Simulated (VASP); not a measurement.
# Cs2KMoF6 (Fm-3m) in VASP: single point with PBEsol

Aim: the single point of Cs2KMoF6 with PBEsol.

Everything below comes from runs of VASP 6.6.1. Logs are shortened: lines on timing, memory, paths and dates and some standing lists are left out, and cuts for length are marked.

## 1. The cell of the first run

It takes space group Fm-3m (No. 225, cubic). The conventional cell has a = 9.155 Å, b = 9.155 Å, c = 9.155 Å, α = 90.00°, β = 90.00°, γ = 90.00°. Within 3.3 Å of K (site symmetry m-3m) lie 6 F at 2.53 Å. Within 4.3 Å of Cs (site symmetry -43m) lie 12 F at 3.25 Å and 4 K at 3.96 Å and 4 Mo at 3.96 Å. Mo (site symmetry m-3m) has 6 F at 2.05 Å within 2.7 Å. F (site symmetry 4mm) has 1 Mo at 2.05 Å and 1 K at 2.53 Å within 2.7 Å.

## 2. Single point, PBEsol, collinear spin

INCAR

```
PREC     = Accurate       # precision mode
ENCUT    = 520            # plane-wave cutoff, eV
EDIFF    = 1E-6           # SCF threshold, eV
ISMEAR   = 0              # smearing method
SIGMA    = 0.02           # smearing width, eV
LREAL    = F              # projectors in reciprocal space
LASPH    = T              # aspherical terms in the spheres
NELM     = 150            # most SCF steps
ALGO     = Normal         # electronic algorithm
ISIF     = 2              # what is computed and relaxed
LWAVE    = F              # write WAVECAR
LCHARG   = F              # write CHGCAR
ISPIN    = 2              # spin polarisation
MAGMOM   = 0 0 0 1.8 0 0 0 0 0 0 # initial moments
LORBIT   = 11             # projections on sites
LMAXMIX  = 4              # l up to which the mixer works
GGA      = PS             # functional
NBANDS   = 56             # bands
```

KPOINTS

```
regular mesh
0
Gamma
  6 6 6
```

POSCAR

```
Cs2KMoF6
1.0
    0.0000000000      4.5772777855      4.5772777855
    4.5772777855      0.0000000000      4.5772777855
    4.5772777855      4.5772777855      0.0000000000
K Cs Mo F
1 2 1 6
Direct
    0.5000000000      0.5000000000      0.5000000000
    0.7500000000      0.7500000000      0.7500000000
    0.2500000000      0.2500000000      0.2500000000
    0.0000000000      0.0000000000      0.0000000000
    0.7763458329      0.2236541671      0.7763458329
    0.2236541671      0.2236541671      0.7763458329
    0.7763458329      0.7763458329      0.2236541671
    0.7763458329      0.2236541671      0.2236541671
    0.2236541671      0.7763458329      0.2236541671
    0.2236541671      0.7763458329      0.7763458329
```

Potentials or basis: VASP PAW PBE potentials, release 64 (K_sv, Cs_sv, Mo_sv, F).

The run is started by

```sh
cat potpaw_PBE.64/K_sv/POTCAR potpaw_PBE.64/Cs_sv/POTCAR potpaw_PBE.64/Mo_sv/POTCAR potpaw_PBE.64/F/POTCAR > POTCAR
mpirun -np 1 vasp_std > vasp.out
```

OUTCAR:

```text
PREC = Accurate
   ENCUT = 520
   EDIFF = 1E-6
   ISMEAR = 0
   LREAL = F
   LASPH = T
   NELM = 150
   ISIF = 2
   ISPIN = 2
   LORBIT = 11
   GGA = PS

 ion  position               nearest neighbor table
   1  0.500  0.500  0.500-   5 2.53   6 2.53   7 2.53   8 2.53   9 2.53  10 2.53
   2  0.750  0.750  0.750-
   3  0.250  0.250  0.250-
   4  0.000  0.000  0.000-   5 2.05   6 2.05   7 2.05   8 2.05   9 2.05  10 2.05
   5  0.776  0.224  0.776-   4 2.05   1 2.53
   6  0.224  0.224  0.776-   4 2.05   1 2.53
   7  0.776  0.776  0.224-   4 2.05   1 2.53
   8  0.776  0.224  0.224-   4 2.05   1 2.53
   9  0.224  0.776  0.224-   4 2.05   1 2.53
  10  0.224  0.776  0.776-   4 2.05   1 2.53

  LATTYP: Found a face centered cubic cell.
 ALAT       =     9.1545555710

  Lattice vectors:

 A1 = (   0.0000000000,   4.5772777855,   4.5772777855)
 A2 = (   4.5772777855,   0.0000000000,   4.5772777855)
 A3 = (   4.5772777855,   4.5772777855,   0.0000000000)

Analysis of symmetry for initial positions (statically):
=====================================================================
 Subroutine PRICEL returns:
 Original cell was already a primitive cell.

 Routine SETGRP: Setting up the symmetry group for a
 face centered cubic supercell.

 Subroutine GETGRP returns: Found 48 space group operations
 (whereof 48 operations were pure point group operations)
 out of a pool of 48 trial point group operations.

The static configuration has the point symmetry O_h .

Analysis of symmetry for dynamics (positions and initial velocities):
=====================================================================
 Subroutine PRICEL returns:
 Original cell was already a primitive cell.

 Routine SETGRP: Setting up the symmetry group for a
 face centered cubic supercell.

 Subroutine GETGRP returns: Found 48 space group operations
 (whereof 48 operations were pure point group operations)
 out of a pool of 48 trial point group operations.

The dynamic configuration has the point symmetry O_h .

Analysis of structural, dynamic, and magnetic symmetry:
=====================================================================
 Subroutine PRICEL returns:
 Original cell was already a primitive cell.

 Routine SETGRP: Setting up the symmetry group for a
 face centered cubic supercell.

 Subroutine GETGRP returns: Found 48 space group operations
 (whereof 48 operations were pure point group operations)
 out of a pool of 48 trial point group operations.

The overall configuration has the point symmetry O_h .

 Subroutine INISYM returns: Found 48 space group operations
 (whereof 48 operations are pure point group operations),
 and found     1 'primitive' translations

----------------------------------------------------------------------------------------

                                     Primitive cell

  volume of cell :     191.8014

  direct lattice vectors                    reciprocal lattice vectors
     0.000000000  4.577277785  4.577277785    -0.109235232  0.109235232  0.109235232
     4.577277785  0.000000000  4.577277785     0.109235232 -0.109235232  0.109235232
     4.577277785  4.577277785  0.000000000     0.109235232  0.109235232 -0.109235232

  length of vectors
     6.473248323  6.473248323  6.473248323     0.189200971  0.189200971  0.189200971

  position of ions in fractional coordinates (direct lattice)
     0.500000000  0.500000000  0.500000000
     0.750000000  0.750000000  0.750000000
     0.250000000  0.250000000  0.250000000
     0.000000000  0.000000000  0.000000000
     0.776345833  0.223654167  0.776345833
     0.223654167  0.223654167  0.776345833
     0.776345833  0.776345833  0.223654167
     0.776345833  0.223654167  0.223654167
     0.223654167  0.776345833  0.223654167
     0.223654167  0.776345833  0.776345833

  ion indices of the primitive-cell ions
   primitive index   ion index
                 1           1
                 2           2
                 3           3
                 4           4
                 5           5
[... 56 lines left out ...]
   NGX,Y,Z   is equivalent  to a cutoff of  12.33, 12.33, 12.33 a.u.
   NGXF,Y,Z  is equivalent  to a cutoff of  24.65, 24.65, 24.65 a.u.
 SYSTEM =  unknown system
   PREC   = accura    normal or accurate (medium, high low for compatibility)
   ISTART =      0    job   : 0-new  1-cont  2-samecut
   ICHARG =      2    charge: 1-file 2-atom 10-const
   ISPIN  =      2    spin polarized calculation?
   LNONCOLLINEAR =      F non collinear calculations
   LSORBIT =      F    spin-orbit coupling
   LASPH  =      T    aspherical Exc in radial PAW
   ENCUT  =  520.0 eV  38.22 Ry    6.18 a.u.  12.04 12.04 12.04*2*pi/ulx,y,z
   NELM   =    150;   NELMIN=  2; NELMDL= -5     # of ELM steps
   EDIFF  = 0.1E-05   stopping-criterion for ELM
   LREAL  =      F    real-space projection
   EDIFFG = 0.1E-04   stopping-criterion for IOM
   NSW    =      0    number of steps for IOM
   IBRION =     -1    ionic relax: 0-MD 1-quasi-New 2-CG
   NFREE  =      0    steps in history (QN), initial steepest desc. (CG)
   ISIF   =      2    stress and relaxation
   ISYM   =      2    0-nonsym 1-usesym 2-fastsym
   POTIM  = 0.5000    time-step for ionic-motion
   TEBEG  =    0.0;   TEEND  =   0.0 temperature during run
   PSTRESS=    0.0 pullay stress
   NELECT =      83.0000    total number of electrons
   NUPDOWN=      -1.0000    fix difference up-down
   EMIN   =  10.00;   EMAX   =-10.00  energy-range for DOS
   EFERMI =   0.00;   METHOD = LEGACY
   ISMEAR =     0;   SIGMA  =   0.02  broadening in eV -4-tet -1-fermi 0-gaus
   EFERMI_NEDOS =   21; number of points for ismear=-14 and -15
   IALGO  =     38    algorithm
   IMIX   =      4    mixing-type and parameters
     AMIX     =   0.40;   BMIX     =  1.00
     AMIX_MAG =   1.60;   BMIX_MAG =  1.00
  volume/ion in A,a.u.               =      19.18       129.43
  Fermi-wavevector in a.u.,A,eV,Ry     =   1.238274  2.339999 20.862136  1.533324
  Thomas-Fermi vector in A             =   2.372807
   LORBIT       =     11    0 simple, 1 ext, 2 COOP (PROOUT), +10 PAW based schemes
   GGA     = PS    functional components
   LHFCALC =     F    Hartree Fock is set to
   AEXX    =    0.0000 exact exchange contribution
   IVDW    =     0    specifies the selected vdW correction
   LEPSILON=     F    determine dielectric tensor
   LRPA    =     F    only Hartree local field effects (RPA)
 spin polarized calculation
 Gauss-broadening in eV      SIGMA  =   0.02
  energy-cutoff  :      520.00
  volume of cell :      191.80
 maximum number of plane-waves:      5188
   NGX = 25   NGY = 25   NGZ = 25

 number of electron      83.0000010 magnetization       2.9999802

 Free energy of the ion-electron system (eV)
  ---------------------------------------------------
  ext. energy  EPLUGINS =         0.00000000
  ---------------------------------------------------
  free energy    TOTEN  =       -52.90998454 eV

  energy without entropy =      -52.90998454  energy(sigma->0) =      -52.90998454

 E-fermi :   3.0561     XC(G=0):  -9.2331

 val. band max:        2.9049225567   @ k =   0.5000   0.5000   0.0000
 cond. band min:       4.8070804467   @ k =   0.0000   0.0000   0.0000
 fundamental gap:      1.9021578901
 Fermi energy:         3.0561191357

 spin component 1

 k-point     1 :       0.0000    0.0000    0.0000
  band No.  band energies     occupation
      1     -59.1361      1.00000
      2     -33.4385      1.00000
      3     -33.4385      1.00000
      4     -33.4385      1.00000
      5     -26.9524      1.00000
      6     -21.3273      1.00000
[... 885 lines left out ...]
     52       8.5535      0.00000
     53       8.7161      0.00000
 Fermi energy:         3.0561191357

 spin component 2

 k-point     1 :       0.0000    0.0000    0.0000
  band No.  band energies     occupation
      1     -57.4591      1.00000
      2     -31.6371      1.00000
      3     -31.6371      1.00000
      4     -31.6371      1.00000
      5     -26.9521      1.00000
      6     -21.2405      1.00000
[... 885 lines left out ...]
     52       8.5984      0.00000
     53       8.7520      0.00000
 [bands above 53 left out]

------------------------ aborting loop because EDIFF is reached ----------------------------------------

  FORCE on cell =-STRESS in cart. coord.  units (eV):
  Direction    XX          YY          ZZ          XY          YZ          ZX
  --------------------------------------------------------------------------------------
  -------------------------------------------------------------------------------------
  Total        0.0716822      0.0716822      0.0716822      0.0000000      0.0000000     -0.0000000
  in kB        0.5987842      0.5987842      0.5987842      0.0000000      0.0000000     -0.0000000
  external PRESSURE =       0.5987842 kB  Pullay stress =       0.0000000 kB

 VOLUME and BASIS-vectors are now :
 -----------------------------------------------------------------------------
  energy-cutoff  :      520.00
  volume of cell :      191.80
      direct lattice vectors                 reciprocal lattice vectors
     0.000000000  4.577277785  4.577277785    -0.109235232  0.109235232  0.109235232
     4.577277785  0.000000000  4.577277785     0.109235232 -0.109235232  0.109235232
     4.577277785  4.577277785  0.000000000     0.109235232  0.109235232 -0.109235232

 POSITION                                       TOTAL-FORCE (eV/Angst)
 -----------------------------------------------------------------------------------
      4.57728      4.57728      4.57728         0.000000     -0.000000      0.000000
      6.86592      6.86592      6.86592         0.000000     -0.000000      0.000000
      2.28864      2.28864      2.28864        -0.000000     -0.000000     -0.000000
      0.00000      0.00000      0.00000        -0.000000     -0.000000     -0.000000
      4.57728      7.10710      4.57728         0.000000     -0.043155      0.000000
      4.57728      4.57728      2.04745         0.000000     -0.000000      0.043155
      4.57728      4.57728      7.10710         0.000000     -0.000000     -0.043155
      2.04745      4.57728      4.57728         0.043155     -0.000000      0.000000
      4.57728      2.04745      4.57728         0.000000      0.043155      0.000000
      7.10710      4.57728      4.57728        -0.043155     -0.000000      0.000000
 -----------------------------------------------------------------------------------
    total drift:                               -0.000000     -0.000000     -0.000000

  FREE ENERGIE OF THE ION-ELECTRON SYSTEM (eV)
  ---------------------------------------------------
  free  energy   TOTEN  =       -52.9099845350 eV

  energy  without entropy=      -52.9099845350  energy(sigma->0) =      -52.90998454

 total charge

# of ion       s       p       d       tot
------------------------------------------
    1        1.958   5.588   0.039   7.584
    2        1.842   4.703   0.024   6.568
    3        1.842   4.703   0.024   6.568
    4        2.220   6.163   3.776  12.158
    5        1.732   4.344   0.000   6.076
    6        1.732   4.344   0.000   6.076
    7        1.732   4.344   0.000   6.076
    8        1.732   4.344   0.000   6.076
    9        1.732   4.344   0.000   6.076
   10        1.732   4.344   0.000   6.076
--------------------------------------------------
tot         18.253  47.222   3.861  69.337

 magnetization (x)

# of ion       s       p       d       tot
------------------------------------------
    1       -0.000  -0.001   0.001   0.000
    2       -0.000  -0.000   0.001   0.001
    3       -0.000  -0.000   0.001   0.001
    4        0.018   0.018   2.469   2.505
    5       -0.000   0.036   0.000   0.036
    6       -0.000   0.036   0.000   0.036
    7       -0.000   0.036   0.000   0.036
    8       -0.000   0.036   0.000   0.036
    9       -0.000   0.036   0.000   0.036
   10       -0.000   0.036   0.000   0.036
--------------------------------------------------
tot          0.017   0.235   2.473   2.724
```

Run time: 5.8 min. Hardware: 1 thread of Intel Xeon Platinum 8259CL at 2.50GHz (Skylake/Cascade Lake), shared host; peak memory 0.57 GiB.

Results:

```yaml
Free_energy: -52.9100 eV
Pressure: 0.1 GPa
Largest_force: 0.043 eV/Å
Band_gap_on_the_k_mesh: 1.90 eV (least direct gap 1.95 eV)
Net_moment: 3.00 μB per cell
Site_moments: K +0.00; Cs +0.00; Mo +2.50; F +0.04 μB
Valence_electrons_inside_the_program's_atomic_spheres: K 7.58; Cs 6.57; Mo 12.16; F 6.08
```

Forces in eV/Å, atoms in the order of the input:
```
K    0.000  0.000  0.000
Cs   0.000  0.000  0.000
Cs   0.000  0.000  0.000
Mo   0.000  0.000  0.000
F    0.000 -0.043  0.000
F    0.000  0.000  0.043
F    0.000  0.000 -0.043
F    0.043  0.000  0.000
F    0.000  0.043  0.000
F   -0.043  0.000  0.000
```

Caveat: the PAW data sets were made with another functional, which shifts forces and pressure a little; spin-orbit coupling is left out, which moves the levels of the heavy elements. A k mesh can miss the band edges.
